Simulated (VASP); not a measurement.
# Tl3Pb2 in VASP: work function with PBE

Aim: the work function of Tl3Pb2 with PBE.

Program: VASP 6.6.1. These are calculated values, not measurements. Logs are shortened: lines on timing, memory, paths and dates and some standing lists are left out, and cuts for length are marked.

## Step 1: The undisturbed slab

The cell holds a slab with vacuum, 5 atoms: a = 3.486 Å, b = 3.486 Å, c = 26.626 Å, α = 90.00°, β = 90.00°, γ = 120.00°.

## Step 2: Work function, PBE (the (0 0 1) slab of TlPb, cut from the database cell, not relaxed)

File INCAR:

```
PREC = Accurate
ENCUT = 520
EDIFF = 1E-6
ISMEAR = 0
SIGMA = 0.05
LREAL = F
LASPH = T
NELM = 80
ALGO = Normal
ISIF = 2
LWAVE = F
LCHARG = T
LDIPOL = T
IDIPOL = 3
DIPOL = 0.5 0.5 0.500
GGA = PE
LELF = T
LVHAR = T
LVACPOTAV = T
```

File KPOINTS:

```
regular mesh
0
Gamma
  9 9 1
```

File POSCAR:

```
Tl3Pb2
1.0
    3.4863518009      0.0000000000      0.0000000000
   -1.7431759004      3.0192692260      0.0000000000
    0.0000000000      0.0000000000     26.6264373032
Tl Pb
3 2
Direct
    0.3333333333      0.6666666667      0.2816749351
    0.0000000000      0.0000000000      0.5000000000
    0.6666666666      0.3333333333      0.7183250649
    0.6666666667      0.3333333333      0.3908374676
    0.3333333333      0.6666666667      0.6091625324
```

Potentials or basis: VASP PAW PBE potentials, release 64 (Tl_d, Pb_d).

The run is started by

```sh
> cat potpaw_PBE.64/Tl_d/POTCAR potpaw_PBE.64/Pb_d/POTCAR > POTCAR
> mpirun -np 1 vasp_std > vasp.out
```

OUTCAR:

```text
PREC = Accurate
   ENCUT = 520
   EDIFF = 1E-6
   ISMEAR = 0
   LREAL = F
   LASPH = T
   NELM = 80
   ISIF = 2
   GGA = PE

 ion  position               nearest neighbor table
   1  0.333  0.667  0.282-   4 3.54   4 3.54   4 3.54
   2  0.000  0.000  0.500-   4 3.54   5 3.54   5 3.54   4 3.54   4 3.54   5 3.54
   3  0.667  0.333  0.718-   5 3.54   5 3.54   5 3.54
   4  0.667  0.333  0.391-   2 3.54   2 3.54   2 3.54   1 3.54   1 3.54   1 3.54
   5  0.333  0.667  0.609-   2 3.54   2 3.54   2 3.54   3 3.54   3 3.54   3 3.54

  LATTYP: Found a hexagonal cell.
 ALAT       =     3.4863518009
 C/A-ratio  =     7.6373351927

  Lattice vectors:

 A1 = (   3.4863518009,   0.0000000000,   0.0000000000)
 A2 = (  -1.7431759004,   3.0192692260,   0.0000000000)
 A3 = (   0.0000000000,   0.0000000000,  26.6264373032)

Analysis of symmetry for initial positions (statically):
=====================================================================
 Subroutine PRICEL returns:
 Original cell was already a primitive cell.

 Routine SETGRP: Setting up the symmetry group for a
 hexagonal supercell.

 Subroutine GETGRP returns: Found 12 space group operations
 (whereof 12 operations were pure point group operations)
 out of a pool of 24 trial point group operations.

The static configuration has the point symmetry D_3d.

Analysis of symmetry for dynamics (positions and initial velocities):
=====================================================================
 Subroutine PRICEL returns:
 Original cell was already a primitive cell.

 Routine SETGRP: Setting up the symmetry group for a
 hexagonal supercell.

 Subroutine GETGRP returns: Found 12 space group operations
 (whereof 12 operations were pure point group operations)
 out of a pool of 24 trial point group operations.

The dynamic configuration has the point symmetry D_3d.

 Subroutine INISYM returns: Found 12 space group operations
 (whereof 12 operations are pure point group operations),
 and found     1 'primitive' translations

----------------------------------------------------------------------------------------

                                     Primitive cell

  volume of cell :     280.2761

  direct lattice vectors                    reciprocal lattice vectors
     3.486351801  0.000000000  0.000000000     0.286832786  0.165602986  0.000000000
    -1.743175900  3.019269226  0.000000000     0.000000000  0.331205972  0.000000000
     0.000000000  0.000000000 26.626437303     0.000000000  0.000000000  0.037556658

  length of vectors
     3.486351801  3.486351801 26.626437303     0.331205972  0.331205972  0.037556658

  position of ions in fractional coordinates (direct lattice)
     0.333333333  0.666666667  0.281674935
     0.000000000  0.000000000  0.500000000
     0.666666667  0.333333333  0.718325065
     0.666666667  0.333333333  0.390837468
     0.333333333  0.666666667  0.609162532

  ion indices of the primitive-cell ions
   primitive index   ion index
                 1           1
                 2           2
                 3           3
                 4           4
                 5           5

----------------------------------------------------------------------------------------

 KPOINTS: regular mesh

Automatic generation of k-mesh.
 Grid dimensions read from file:
 generate k-points for:    9    9    1

 Generating k-lattice:

  Cartesian coordinates                     Fractional coordinates (reciprocal lattice)
     0.031870310  0.018400332  0.000000000     0.111111111  0.000000000  0.000000000
     0.000000000  0.036800664  0.000000000     0.000000000  0.111111111  0.000000000
     0.000000000  0.000000000  0.037556658     0.000000000  0.000000000  1.000000000

  Length of vectors
     0.036800664  0.036800664  0.037556658

  Shift w.r.t. Gamma in fractional coordinates (k-lattice)
     0.000000000  0.000000000  0.000000000

 Subroutine IBZKPT returns following result:
 ===========================================

 Found     12 irreducible k-points:

 Following reciprocal coordinates:
            Coordinates               Weight
  0.000000  0.000000  0.000000      1.000000
  0.111111  0.000000  0.000000      6.000000
  0.222222 -0.000000  0.000000      6.000000
  0.333333  0.000000  0.000000      6.000000
  0.444444 -0.000000  0.000000      6.000000
  0.111111  0.111111  0.000000      6.000000
  0.222222  0.111111  0.000000     12.000000
  0.333333  0.111111  0.000000     12.000000
  0.444444  0.111111  0.000000      6.000000
  0.222222  0.222222  0.000000      6.000000
  0.333333  0.222222  0.000000     12.000000
  0.333333  0.333333  0.000000      2.000000
   k-points           NKPTS =     12   k-points in BZ     NKDIM =     12   number of bands    NBANDS=     40
   number of dos      NEDOS =    301   number of ions     NIONS =      5
   total plane-waves  NPLWV = 156800
   dimension x,y,z NGX =    28 NGY =   28 NGZ =  200
   dimension x,y,z NGXF=    56 NGYF=   56 NGZF=  400
   ions per type =               3   2
   NGX,Y,Z   is equivalent  to a cutoff of  13.35, 13.35, 12.49 a.u.
   NGXF,Y,Z  is equivalent  to a cutoff of  26.70, 26.70, 24.97 a.u.
 SYSTEM =  unknown system
   PREC   = accura    normal or accurate (medium, high low for compatibility)
   ISTART =      0    job   : 0-new  1-cont  2-samecut
   ICHARG =      2    charge: 1-file 2-atom 10-const
   ISPIN  =      1    spin polarized calculation?
   LNONCOLLINEAR =      F non collinear calculations
   LSORBIT =      F    spin-orbit coupling
   LASPH  =      T    aspherical Exc in radial PAW
   ENCUT  =  520.0 eV  38.22 Ry    6.18 a.u.   6.48  6.48 49.51*2*pi/ulx,y,z
   NELM   =     80;   NELMIN=  2; NELMDL= -5     # of ELM steps
   EDIFF  = 0.1E-05   stopping-criterion for ELM
   LREAL  =      F    real-space projection
   EDIFFG = 0.1E-04   stopping-criterion for IOM
   NSW    =      0    number of steps for IOM
   IBRION =     -1    ionic relax: 0-MD 1-quasi-New 2-CG
   NFREE  =      0    steps in history (QN), initial steepest desc. (CG)
   ISIF   =      2    stress and relaxation
   ISYM   =      2    0-nonsym 1-usesym 2-fastsym
   POTIM  = 0.5000    time-step for ionic-motion
   TEBEG  =    0.0;   TEEND  =   0.0 temperature during run
   PSTRESS=    0.0 pullay stress
   NELECT =      67.0000    total number of electrons
   NUPDOWN=      -1.0000    fix difference up-down
   EMIN   =  10.00;   EMAX   =-10.00  energy-range for DOS
   EFERMI =   0.00;   METHOD = LEGACY
   ISMEAR =     0;   SIGMA  =   0.05  broadening in eV -4-tet -1-fermi 0-gaus
   EFERMI_NEDOS =   21; number of points for ismear=-14 and -15
   IALGO  =     38    algorithm
   IMIX   =      4    mixing-type and parameters
     AMIX     =   0.40;   BMIX     =  1.00
     AMIX_MAG =   1.60;   BMIX_MAG =  1.00
  volume/ion in A,a.u.               =      56.06       378.28
  Fermi-wavevector in a.u.,A,eV,Ry     =   1.016025  1.920009 14.045387  1.032307
  Thomas-Fermi vector in A             =   2.149345
   LORBIT       =      0    0 simple, 1 ext, 2 COOP (PROOUT), +10 PAW based schemes
   GGA     = PE    functional components
   LHFCALC =     F    Hartree Fock is set to
   AEXX    =    0.0000 exact exchange contribution
   IVDW    =     0    specifies the selected vdW correction
   LEPSILON=     F    determine dielectric tensor
   LRPA    =     F    only Hartree local field effects (RPA)
 non-spin polarized calculation
 Gauss-broadening in eV      SIGMA  =   0.05
  energy-cutoff  :      520.00
  volume of cell :      280.28
 maximum number of plane-waves:      7611
 NGX is ok and might be reduce to    28
   NGX = 13   NGY = 13   NGZ = 99

 number of electron      66.9999998 magnetization

 dipolmoment           0.000000      0.000000      0.000000 electrons x Angstroem

 Free energy of the ion-electron system (eV)
  ---------------------------------------------------
  ext. energy  EPLUGINS =         0.00000000
  ---------------------------------------------------
  free energy    TOTEN  =       -13.54121888 eV

  energy without entropy =      -13.53517760  energy(sigma->0) =      -13.53819824

 E-fermi :   1.7489     XC(G=0):  -5.9706

 val. band max:        1.7230319018   @ k =   0.3333   0.1111   0.0000
 cond. band min:       1.7799353978   @ k =   0.2222   0.1111   0.0000
 fundamental gap:      0.0569034960
 Fermi energy:         1.7489311787

 k-point     1 :       0.0000    0.0000    0.0000
  band No.  band energies     occupation
      1     -15.1794      2.00000
      2     -15.1777      2.00000
      3     -15.1645      2.00000
      4     -15.1645      2.00000
      5     -15.1642      2.00000
      6     -15.1642      2.00000
[... 32 lines left out ...]
     39       8.3391      0.00000
     40       8.3391      0.00000

 k-point     2 :       0.1111    0.0000    0.0000
  band No.  band energies     occupation
      1     -15.1792      2.00000
      2     -15.1787      2.00000
      3     -15.1508      2.00000
      4     -15.1496      2.00000
      5     -15.1355      2.00000
      6     -15.1353      2.00000
[... 32 lines left out ...]
     39       7.3200      0.00000
     40       7.5272      0.00000

 k-point     3 :       0.2222   -0.0000    0.0000
  band No.  band energies     occupation
      1     -15.2072      2.00000
      2     -15.2071      2.00000
      3     -15.0897      2.00000
      4     -15.0886      2.00000
      5     -15.0614      2.00000
      6     -15.0612      2.00000
[... 32 lines left out ...]
     39       6.1898      0.00000
     40       6.4054      0.00000

 k-point     4 :       0.3333    0.0000    0.0000
  band No.  band energies     occupation
      1     -15.2404      2.00000
      2     -15.2401      2.00000
      3     -15.1016      2.00000
      4     -15.0993      2.00000
      5     -15.0220      2.00000
      6     -15.0210      2.00000
[... 32 lines left out ...]
     39       5.5067      0.00000
     40       5.7574      0.00000
[... 256 lines left out ...]
     39       4.4616      0.00000
     40       4.7087      0.00000

 k-point    11 :       0.3333    0.2222    0.0000
  band No.  band energies     occupation
      1     -15.1485      2.00000
      2     -15.1478      2.00000
      3     -15.1131      2.00000
      4     -15.1111      2.00000
      5     -15.0602      2.00000
      6     -15.0598      2.00000
[... 32 lines left out ...]
     39       3.9378      0.00000
     40       4.0318      0.00000

 k-point    12 :       0.3333    0.3333    0.0000
  band No.  band energies     occupation
      1     -15.0935      2.00000
      2     -15.0922      2.00000
      3     -15.0922      2.00000
      4     -15.0904      2.00000
      5     -15.0536      2.00000
      6     -15.0533      2.00000
[... 32 lines left out ...]
     39       2.6760      0.00000
     40       2.7739      0.00000

------------------------ aborting loop because EDIFF is reached ----------------------------------------

  FORCE on cell =-STRESS in cart. coord.  units (eV):
  Direction    XX          YY          ZZ          XY          YZ          ZX
  --------------------------------------------------------------------------------------
  -------------------------------------------------------------------------------------
  Total        0.5733309      0.5733309      0.2358294      0.0000000      0.0000000      0.0000000
  in kB        3.2774029      3.2774029      1.3481010      0.0000000      0.0000000      0.0000000
  external PRESSURE =       2.6343023 kB  Pullay stress =       0.0000000 kB

 VOLUME and BASIS-vectors are now :
 -----------------------------------------------------------------------------
  energy-cutoff  :      520.00
  volume of cell :      280.28
      direct lattice vectors                 reciprocal lattice vectors
     3.486351801  0.000000000  0.000000000     0.286832786  0.165602986  0.000000000
    -1.743175900  3.019269226  0.000000000     0.000000000  0.331205972  0.000000000
     0.000000000  0.000000000 26.626437303     0.000000000  0.000000000  0.037556658

 POSITION                                       TOTAL-FORCE (eV/Angst)
 -----------------------------------------------------------------------------------
     -0.00000      2.01285      7.50000         0.000000      0.000000     -0.045142
      0.00000      0.00000     13.31322         0.000000      0.000000      0.000000
      1.74318      1.00642     19.12644         0.000000      0.000000      0.045142
      1.74318      1.00642     10.40661        -0.000000      0.000000      0.036670
     -0.00000      2.01285     16.21983        -0.000000     -0.000000     -0.036670
 -----------------------------------------------------------------------------------
    total drift:                                0.000000      0.000000     -0.000000

  FREE ENERGIE OF THE ION-ELECTRON SYSTEM (eV)
  ---------------------------------------------------
  free  energy   TOTEN  =       -13.5412188787 eV

  energy  without entropy=      -13.5351775997  energy(sigma->0) =      -13.53819824

 vacuum level on the upper side and lower side of the slab         5.522         5.522
```

Wall time 2.5 min (1 thread of Intel Xeon 6975P-C (Granite Rapids), shared host); peak memory 0.44 GiB.

Results:

| Item | Value |
| --- | --- |
| Free energy | -13.5412 eV |
| Largest force | 0.045 eV/Å |
| Band gap on the k mesh | none (metal or under the smearing width) |
| Work function of the upper face | 3.77 eV |
| Work function of the lower face | 3.77 eV |

Forces on the atoms (eV/Å):
```
Tl   0.000  0.000 -0.045
Tl   0.000  0.000  0.000
Tl   0.000  0.000  0.045
Pb   0.000  0.000  0.037
Pb   0.000  0.000 -0.037
```

Levels at points of the mesh, in eV from the Fermi level:
```
           k point  band 30  band 31  band 32  band 33  band 34  band 35  band 36  band 37
(0.00, 0.00, 0.00)    -6.88    -2.74    -1.19     0.88     2.52     3.71     3.80     5.38
```

The run has no spin-orbit coupling, so splittings on Pb, Tl are missing.
